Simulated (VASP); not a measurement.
# TiSb2 (I4/mcm) in VASP: a series of runs

The runs below take TiSb2 through single point, with PBEsol.

Program: VASP 6.6.1. These are calculated values, not measurements. Logs are shortened: lines on timing, memory, paths and dates and some standing lists are left out, and cuts for length are marked.

## Step 1: The cell of the first run

The structure is tetragonal, space group I4/mcm (No. 140). The conventional cell has a = 6.514 Å, b = 6.514 Å, c = 5.572 Å, α = 90.00°, β = 90.00°, γ = 90.00°. Within 3.7 Å of Ti (site symmetry 422) lie 2 Ti at 2.79 Å and 8 Sb at 2.84 Å. Within 3.7 Å of Sb (site symmetry m2m) lie 11 Sb at 2.82 to 3.49 Å and 4 Ti at 2.84 Å.

## Step 2: Single point, PBEsol (volume scaled by 0.94, then relaxed in part)

File INCAR:

```
  PREC = Accurate
  ENCUT = 520
  EDIFF = 1E-6
  ISMEAR = 0
  SIGMA = 0.1
  LREAL = False
  LASPH = True
  NELM = 100
  ALGO = Normal
  ISIF = 2
  LWAVE = False
  LCHARG = False
  GGA = PS
  NBANDS = 31
```

File KPOINTS:

```
Automatic mesh
0
Gamma
  8 8 8
```

File POSCAR:

```
TiSb2
1.0
   -3.2570890588      3.2570890588      2.7861835590
    3.2570890588     -3.2570890588      2.7861835590
    3.2570890588      3.2570890588     -2.7861835590
Ti Sb
2 4
Direct
    0.2500000000      0.2500000000      0.0000000000
    0.7500000000      0.7500000000      0.0000000000
    0.6532565507      0.1532565507      0.8065131015
    0.1532565507      0.3467434493      0.5000000000
    0.3467434493      0.8467434493      0.1934868985
    0.8467434493      0.6532565507      0.5000000000
```

Potentials or basis: VASP PAW PBE potentials, release 64 (Ti_sv, Sb).

Launch:

```sh
cat potpaw_PBE.64/Ti_sv/POTCAR potpaw_PBE.64/Sb/POTCAR > POTCAR
mpirun -np 1 vasp_std > vasp.out
```

OUTCAR:

```text
PREC = Accurate
   ENCUT = 520
   EDIFF = 1E-6
   ISMEAR = 0
   LREAL = False
   LASPH = True
   NELM = 100
   ISIF = 2
   GGA = PS

 ion  position               nearest neighbor table
   1  0.250  0.250  0.000-   2 2.79   2 2.79   5 2.84   3 2.84   3 2.84   5 2.84   4 2.84   6 2.84
                             4 2.84   6 2.84
   2  0.750  0.750  0.000-   1 2.79   1 2.79   5 2.84   3 2.84   3 2.84   5 2.84   6 2.84   4 2.84
                             4 2.84   6 2.84
   3  0.653  0.153  0.807-   5 2.82   2 2.84   1 2.84   2 2.84   1 2.84   5 3.31   5 3.31   4 3.43
                             6 3.43   6 3.43   4 3.43   4 3.49   6 3.49   6 3.49   4 3.49
   4  0.153  0.347  0.500-   6 2.82   1 2.84   2 2.84   1 2.84   2 2.84   6 3.31   6 3.31   3 3.43
                             5 3.43   3 3.43   5 3.43   3 3.49   5 3.49   5 3.49   3 3.49
   5  0.347  0.847  0.193-   3 2.82   1 2.84   2 2.84   1 2.84   2 2.84   3 3.31   3 3.31   6 3.43
                             4 3.43   6 3.43   4 3.43   6 3.49   4 3.49   6 3.49   4 3.49
   6  0.847  0.653  0.500-   4 2.82   2 2.84   1 2.84   2 2.84   1 2.84   4 3.31   4 3.31   3 3.43
                             5 3.43   3 3.43   5 3.43   3 3.49   5 3.49   3 3.49   5 3.49

  LATTYP: Found a body centered tetragonal cell.
 ALAT       =     6.5141781176
 C/A-ratio  =     0.8554213621

  Lattice vectors:

 A1 = (  -3.2570890588,   3.2570890588,   2.7861835590)
 A2 = (   3.2570890588,  -3.2570890588,   2.7861835590)
 A3 = (   3.2570890588,   3.2570890588,  -2.7861835590)

Analysis of symmetry for initial positions (statically):
=====================================================================
 Subroutine PRICEL returns:
 Original cell was already a primitive cell.

 Routine SETGRP: Setting up the symmetry group for a
 body centered tetragonal supercell.

 Subroutine GETGRP returns: Found 16 space group operations
 (whereof  8 operations were pure point group operations)
 out of a pool of 16 trial point group operations.

The static configuration has the point symmetry C_4h.
 The point group associated with its full space group is D_4h.

Analysis of symmetry for dynamics (positions and initial velocities):
=====================================================================
 Subroutine PRICEL returns:
 Original cell was already a primitive cell.

 Routine SETGRP: Setting up the symmetry group for a
 body centered tetragonal supercell.

 Subroutine GETGRP returns: Found 16 space group operations
 (whereof  8 operations were pure point group operations)
 out of a pool of 16 trial point group operations.

The dynamic configuration has the point symmetry C_4h.
 The point group associated with its full space group is D_4h.

 Subroutine INISYM returns: Found 16 space group operations
 (whereof  8 operations are pure point group operations),
 and found     1 'primitive' translations

----------------------------------------------------------------------------------------

                                     Primitive cell

  volume of cell :     118.2304

  direct lattice vectors                    reciprocal lattice vectors
    -3.257089059  3.257089059  2.786183559     0.000000000  0.153511307  0.179456949
     3.257089059 -3.257089059  2.786183559     0.153511307  0.000000000  0.179456949
     3.257089059  3.257089059 -2.786183559     0.153511307  0.153511307  0.000000000

  length of vectors
     5.383314694  5.383314694  5.383314694     0.236157824  0.236157824  0.217097773

  position of ions in fractional coordinates (direct lattice)
     0.250000000  0.250000000  0.000000000
     0.750000000  0.750000000  0.000000000
     0.653256551  0.153256551  0.806513102
     0.153256551  0.346743449  0.500000000
     0.346743449  0.846743449  0.193486898
     0.846743449  0.653256551  0.500000000

  ion indices of the primitive-cell ions
   primitive index   ion index
                 1           1
                 2           2
                 3           3
                 4           4
                 5           5
                 6           6

----------------------------------------------------------------------------------------

 KPOINTS: Automatic mesh

Automatic generation of k-mesh.
 Grid dimensions read from file:
 generate k-points for:    8    8    8

 Generating k-lattice:

  Cartesian coordinates                     Fractional coordinates (reciprocal lattice)
     0.000000000  0.019188913  0.022432119     0.125000000  0.000000000  0.000000000
     0.019188913  0.000000000  0.022432119     0.000000000  0.125000000  0.000000000
     0.019188913  0.019188913  0.000000000     0.000000000  0.000000000  0.125000000

  Length of vectors
     0.029519728  0.029519728  0.027137222

  Shift w.r.t. Gamma in fractional coordinates (k-lattice)
     0.000000000  0.000000000  0.000000000

 Subroutine IBZKPT returns following result:
 ===========================================

 Found     59 irreducible k-points:

 Following reciprocal coordinates:
            Coordinates               Weight
  0.000000  0.000000  0.000000      1.000000
  0.125000  0.000000  0.000000      8.000000
  0.250000  0.000000  0.000000      8.000000
  0.375000 -0.000000  0.000000      8.000000
  0.500000  0.000000  0.000000      4.000000
  0.125000  0.125000  0.000000      8.000000
[... 16 lines left out ...]
  0.250000  0.125000  0.125000     16.000000
  0.375000  0.125000  0.125000      8.000000
 [... further k-points ...]
   k-points           NKPTS =     59   k-points in BZ     NKDIM =     59   number of bands    NBANDS=     31
   number of dos      NEDOS =    301   number of ions     NIONS =      6
   total plane-waves  NPLWV =  64000
   dimension x,y,z NGX =    40 NGY =   40 NGZ =   40
   dimension x,y,z NGXF=    80 NGYF=   80 NGZF=   80
   ions per type =               2   4
   NGX,Y,Z   is equivalent  to a cutoff of  12.35, 12.35, 12.35 a.u.
   NGXF,Y,Z  is equivalent  to a cutoff of  24.71, 24.71, 24.71 a.u.
 SYSTEM =  unknown system
   PREC   = accura    normal or accurate (medium, high low for compatibility)
   ISTART =      0    job   : 0-new  1-cont  2-samecut
   ICHARG =      2    charge: 1-file 2-atom 10-const
   ISPIN  =      1    spin polarized calculation?
   LNONCOLLINEAR =      F non collinear calculations
   LSORBIT =      F    spin-orbit coupling
   LASPH  =      T    aspherical Exc in radial PAW
   ENCUT  =  520.0 eV  38.22 Ry    6.18 a.u.  10.01 10.01 10.01*2*pi/ulx,y,z
   NELM   =    100;   NELMIN=  2; NELMDL= -5     # of ELM steps
   EDIFF  = 0.1E-05   stopping-criterion for ELM
   LREAL  =      F    real-space projection
   EDIFFG = 0.1E-04   stopping-criterion for IOM
   NSW    =      0    number of steps for IOM
   IBRION =     -1    ionic relax: 0-MD 1-quasi-New 2-CG
   NFREE  =      0    steps in history (QN), initial steepest desc. (CG)
   ISIF   =      2    stress and relaxation
   ISYM   =      2    0-nonsym 1-usesym 2-fastsym
   POTIM  = 0.5000    time-step for ionic-motion
   TEBEG  =    0.0;   TEEND  =   0.0 temperature during run
   PSTRESS=    0.0 pullay stress
   NELECT =      44.0000    total number of electrons
   NUPDOWN=      -1.0000    fix difference up-down
   EMIN   =  10.00;   EMAX   =-10.00  energy-range for DOS
   EFERMI =   0.00;   METHOD = LEGACY
   ISMEAR =     0;   SIGMA  =   0.10  broadening in eV -4-tet -1-fermi 0-gaus
   EFERMI_NEDOS =   21; number of points for ismear=-14 and -15
   IALGO  =     38    algorithm
   IMIX   =      4    mixing-type and parameters
     AMIX     =   0.40;   BMIX     =  1.00
     AMIX_MAG =   1.60;   BMIX_MAG =  1.00
  volume/ion in A,a.u.               =      19.71       132.98
  Fermi-wavevector in a.u.,A,eV,Ry     =   1.177559  2.225264 18.866458  1.386646
  Thomas-Fermi vector in A             =   2.313904
   LORBIT       =      0    0 simple, 1 ext, 2 COOP (PROOUT), +10 PAW based schemes
   GGA     = PS    functional components
   LHFCALC =     F    Hartree Fock is set to
   AEXX    =    0.0000 exact exchange contribution
   IVDW    =     0    specifies the selected vdW correction
   LEPSILON=     F    determine dielectric tensor
   LRPA    =     F    only Hartree local field effects (RPA)
 non-spin polarized calculation
 Gauss-broadening in eV      SIGMA  =   0.10
  energy-cutoff  :      520.00
  volume of cell :      118.23
 maximum number of plane-waves:      3214
   NGX = 19   NGY = 19   NGZ = 19

 number of electron      43.9999997 magnetization

 Free energy of the ion-electron system (eV)
  ---------------------------------------------------
  ext. energy  EPLUGINS =         0.00000000
  ---------------------------------------------------
  free energy    TOTEN  =       -37.57663429 eV

  energy without entropy =      -37.56890740  energy(sigma->0) =      -37.57277084

 E-fermi :  10.8203     XC(G=0): -11.4799

 val. band max:       10.8094161369   @ k =   0.2500   0.2500   0.2500
 cond. band min:      10.8291725219   @ k =   0.3750   0.2500   0.1250
 fundamental gap:      0.0197563849
 Fermi energy:        10.8203125151

 k-point     1 :       0.0000    0.0000    0.0000
  band No.  band energies     occupation
      1     -45.7738      2.00000
      2     -45.7035      2.00000
      3     -22.3748      2.00000
      4     -22.2318      2.00000
      5     -22.2318      2.00000
      6     -22.1646      2.00000
[... 23 lines left out ...]
     30      13.5489      0.00000
     31      14.5482      0.00000

 k-point     2 :       0.1250    0.0000    0.0000
  band No.  band energies     occupation
      1     -45.7711      2.00000
      2     -45.7062      2.00000
      3     -22.3547      2.00000
      4     -22.2293      2.00000
      5     -22.2293      2.00000
      6     -22.1672      2.00000
[... 23 lines left out ...]
     30      13.5017      0.00000
     31      14.3330      0.00000

 k-point     3 :       0.2500    0.0000    0.0000
  band No.  band energies     occupation
      1     -45.7636      2.00000
      2     -45.7139      2.00000
      3     -22.2970      2.00000
      4     -22.2223      2.00000
      5     -22.2223      2.00000
      6     -22.1748      2.00000
[... 703 lines left out ...]
     30      13.5640      0.00000
     31      13.7968      0.00000

 k-point    24 :       0.3750    0.1250    0.1250
  band No.  band energies     occupation
      1     -45.7388      2.00000
      2     -45.7388      2.00000
      3     -22.2014      2.00000
      4     -22.2014      2.00000
      5     -22.1965      2.00000
      6     -22.1965      2.00000
[... 23 lines left out ...]
     30      13.3593      0.00000
     31      13.9451      0.00000

 [... further k-points ...]

------------------------ aborting loop because EDIFF is reached ----------------------------------------

  FORCE on cell =-STRESS in cart. coord.  units (eV):
  Direction    XX          YY          ZZ          XY          YZ          ZX
  --------------------------------------------------------------------------------------
  -------------------------------------------------------------------------------------
  Total        5.3649769      5.3649769      5.1913109      0.0000000      0.0000000     -0.0000000
  in kB       72.7025184     72.7025184     70.3491145      0.0000000      0.0000000     -0.0000000
  external PRESSURE =      71.9180504 kB  Pullay stress =       0.0000000 kB

 VOLUME and BASIS-vectors are now :
 -----------------------------------------------------------------------------
  energy-cutoff  :      520.00
  volume of cell :      118.23
      direct lattice vectors                 reciprocal lattice vectors
    -3.257089059  3.257089059  2.786183559     0.000000000  0.153511307  0.179456949
     3.257089059 -3.257089059  2.786183559     0.153511307  0.000000000  0.179456949
     3.257089059  3.257089059 -2.786183559     0.153511307  0.153511307  0.000000000

 POSITION                                       TOTAL-FORCE (eV/Angst)
 -----------------------------------------------------------------------------------
      0.00000      0.00000      1.39309         0.000000     -0.000000     -0.000000
      0.00000      0.00000      4.17928         0.000000     -0.000000     -0.000000
      0.99834      4.25543     -0.00000         0.023214      0.023214     -0.000000
      2.25875      0.99834      0.00000        -0.023214      0.023214      0.000000
      2.25875     -0.99834      2.78618        -0.023214     -0.023214      0.000000
      0.99834      2.25875      2.78618         0.023214     -0.023214      0.000000
 -----------------------------------------------------------------------------------
    total drift:                               -0.000000     -0.000000      0.000000

  FREE ENERGIE OF THE ION-ELECTRON SYSTEM (eV)
  ---------------------------------------------------
  free  energy   TOTEN  =       -37.5766342924 eV

  energy  without entropy=      -37.5689073950  energy(sigma->0) =      -37.57277084
```

Wall time 91 s (1 thread of Intel Xeon 6975P-C (Granite Rapids), shared host); peak memory 0.35 GiB.

Results:

```yaml
Free_energy: -37.5766 eV
Pressure: 7.2 GPa
Largest_force: 0.033 eV/Å
Band_gap_on_the_k_mesh: zero (band 22 reaches 11.43 eV, above the bottom of band 23 at 10.81 eV)
```

Forces in eV/Å, atoms in the order of the input:
```
Ti   0.000  0.000  0.000
Ti   0.000  0.000  0.000
Sb   0.023  0.023  0.000
Sb  -0.023  0.023  0.000
Sb  -0.023 -0.023  0.000
Sb   0.023 -0.023  0.000
```

Caveat: the PAW data sets were made with another functional, which shifts forces and pressure a little; spin-orbit coupling is left out, which moves the levels of the heavy elements.

## Step 3: Single point, PBEsol (volume scaled by 0.97, then relaxed in part)

File INCAR:

```
ALGO     = Normal         # electronic algorithm
EDIFF    = 1E-7           # SCF threshold, eV
ENCUT    = 520            # plane-wave cutoff, eV
GGA      = PS             # functional
ISIF     = 2              # what is computed and relaxed
ISMEAR   = 0              # smearing method
LASPH    = T              # aspherical terms in the spheres
LCHARG   = T              # write CHGCAR
LELF     = T              # ELF
LREAL    = F              # projectors in reciprocal space
LVHAR    = T            
LWAVE    = F              # write WAVECAR
NBANDS   = 31             # bands
NELM     = 100            # most SCF steps
PREC     = Accurate       # precision mode
SIGMA    = 0.1            # smearing width, eV
```

File KPOINTS:

```
k-points
0
Gamma
  8 8 8
```

File POSCAR:

```
TiSb2
1.0
   -3.2885227536      3.2885227536      2.8204030192
    3.2885227536     -3.2885227536      2.8204030192
    3.2885227536      3.2885227536     -2.8204030192
Ti Sb
2 4
Direct
    0.2500000000      0.2500000000      0.0000000000
    0.7500000000      0.7500000000      0.0000000000
    0.6530774864      0.1530774864      0.8061549728
    0.1530774864      0.3469225136      0.5000000000
    0.3469225136      0.8469225136      0.1938450272
    0.8469225136      0.6530774864      0.5000000000
```

Potentials or basis: VASP PAW PBE potentials, release 64 (Ti_sv, Sb).

Launch:

```sh
cat potpaw_PBE.64/Ti_sv/POTCAR potpaw_PBE.64/Sb/POTCAR > POTCAR
mpirun -np 1 vasp_std > vasp.out
```

Wall time 1.9 min (1 thread of Intel Xeon 6975P-C (Granite Rapids), shared host); peak memory 0.35 GiB.

It converged, with:

```yaml
Free_energy: -37.6998 eV
Pressure: 3.4 GPa
Largest_force: 0.029 eV/Å
Band_gap_on_the_k_mesh: zero (band 22 reaches 10.96 eV, above the bottom of band 23 at 10.37 eV)
```

Forces in eV/Å, atoms in the order of the input:
```
Ti   0.000  0.000  0.000
Ti   0.000  0.000  0.000
Sb   0.021  0.021  0.000
Sb  -0.021  0.021  0.000
Sb  -0.021 -0.021  0.000
Sb   0.021 -0.021  0.000
```

Stress tensor (GPa, compression positive):
```
3.39 0.00 0.00
0.00 3.39 0.00
0.00 0.00 3.30
```

Levels at points of the mesh, in eV from the Fermi level:
```tsv
k point	band 18	band 19	band 20	band 21	band 22	band 23	band 24	band 25	band 26	band 27
(0.00, 0.00, 0.00)	-3.23	-3.23	-2.48	-1.82	-0.99	0.37	0.82	1.53	1.53	1.94
(0.50, 0.00, 0.00)	-2.05	-1.31	-1.31	-0.61	-0.61	0.50	0.50	1.01	1.01	1.96
(0.50, 0.50, 0.00)	-2.81	-2.57	-1.99	-0.82	-0.73	0.36	0.69	1.16	1.96	2.12
(0.50, 0.50, 0.50)	-2.19	-0.64	-0.64	-0.58	0.60	0.60	0.66	0.78	2.05	2.05
```

Caveat: the PAW data sets were made with another functional, which shifts forces and pressure a little; spin-orbit coupling is left out, which moves the levels of the heavy elements.
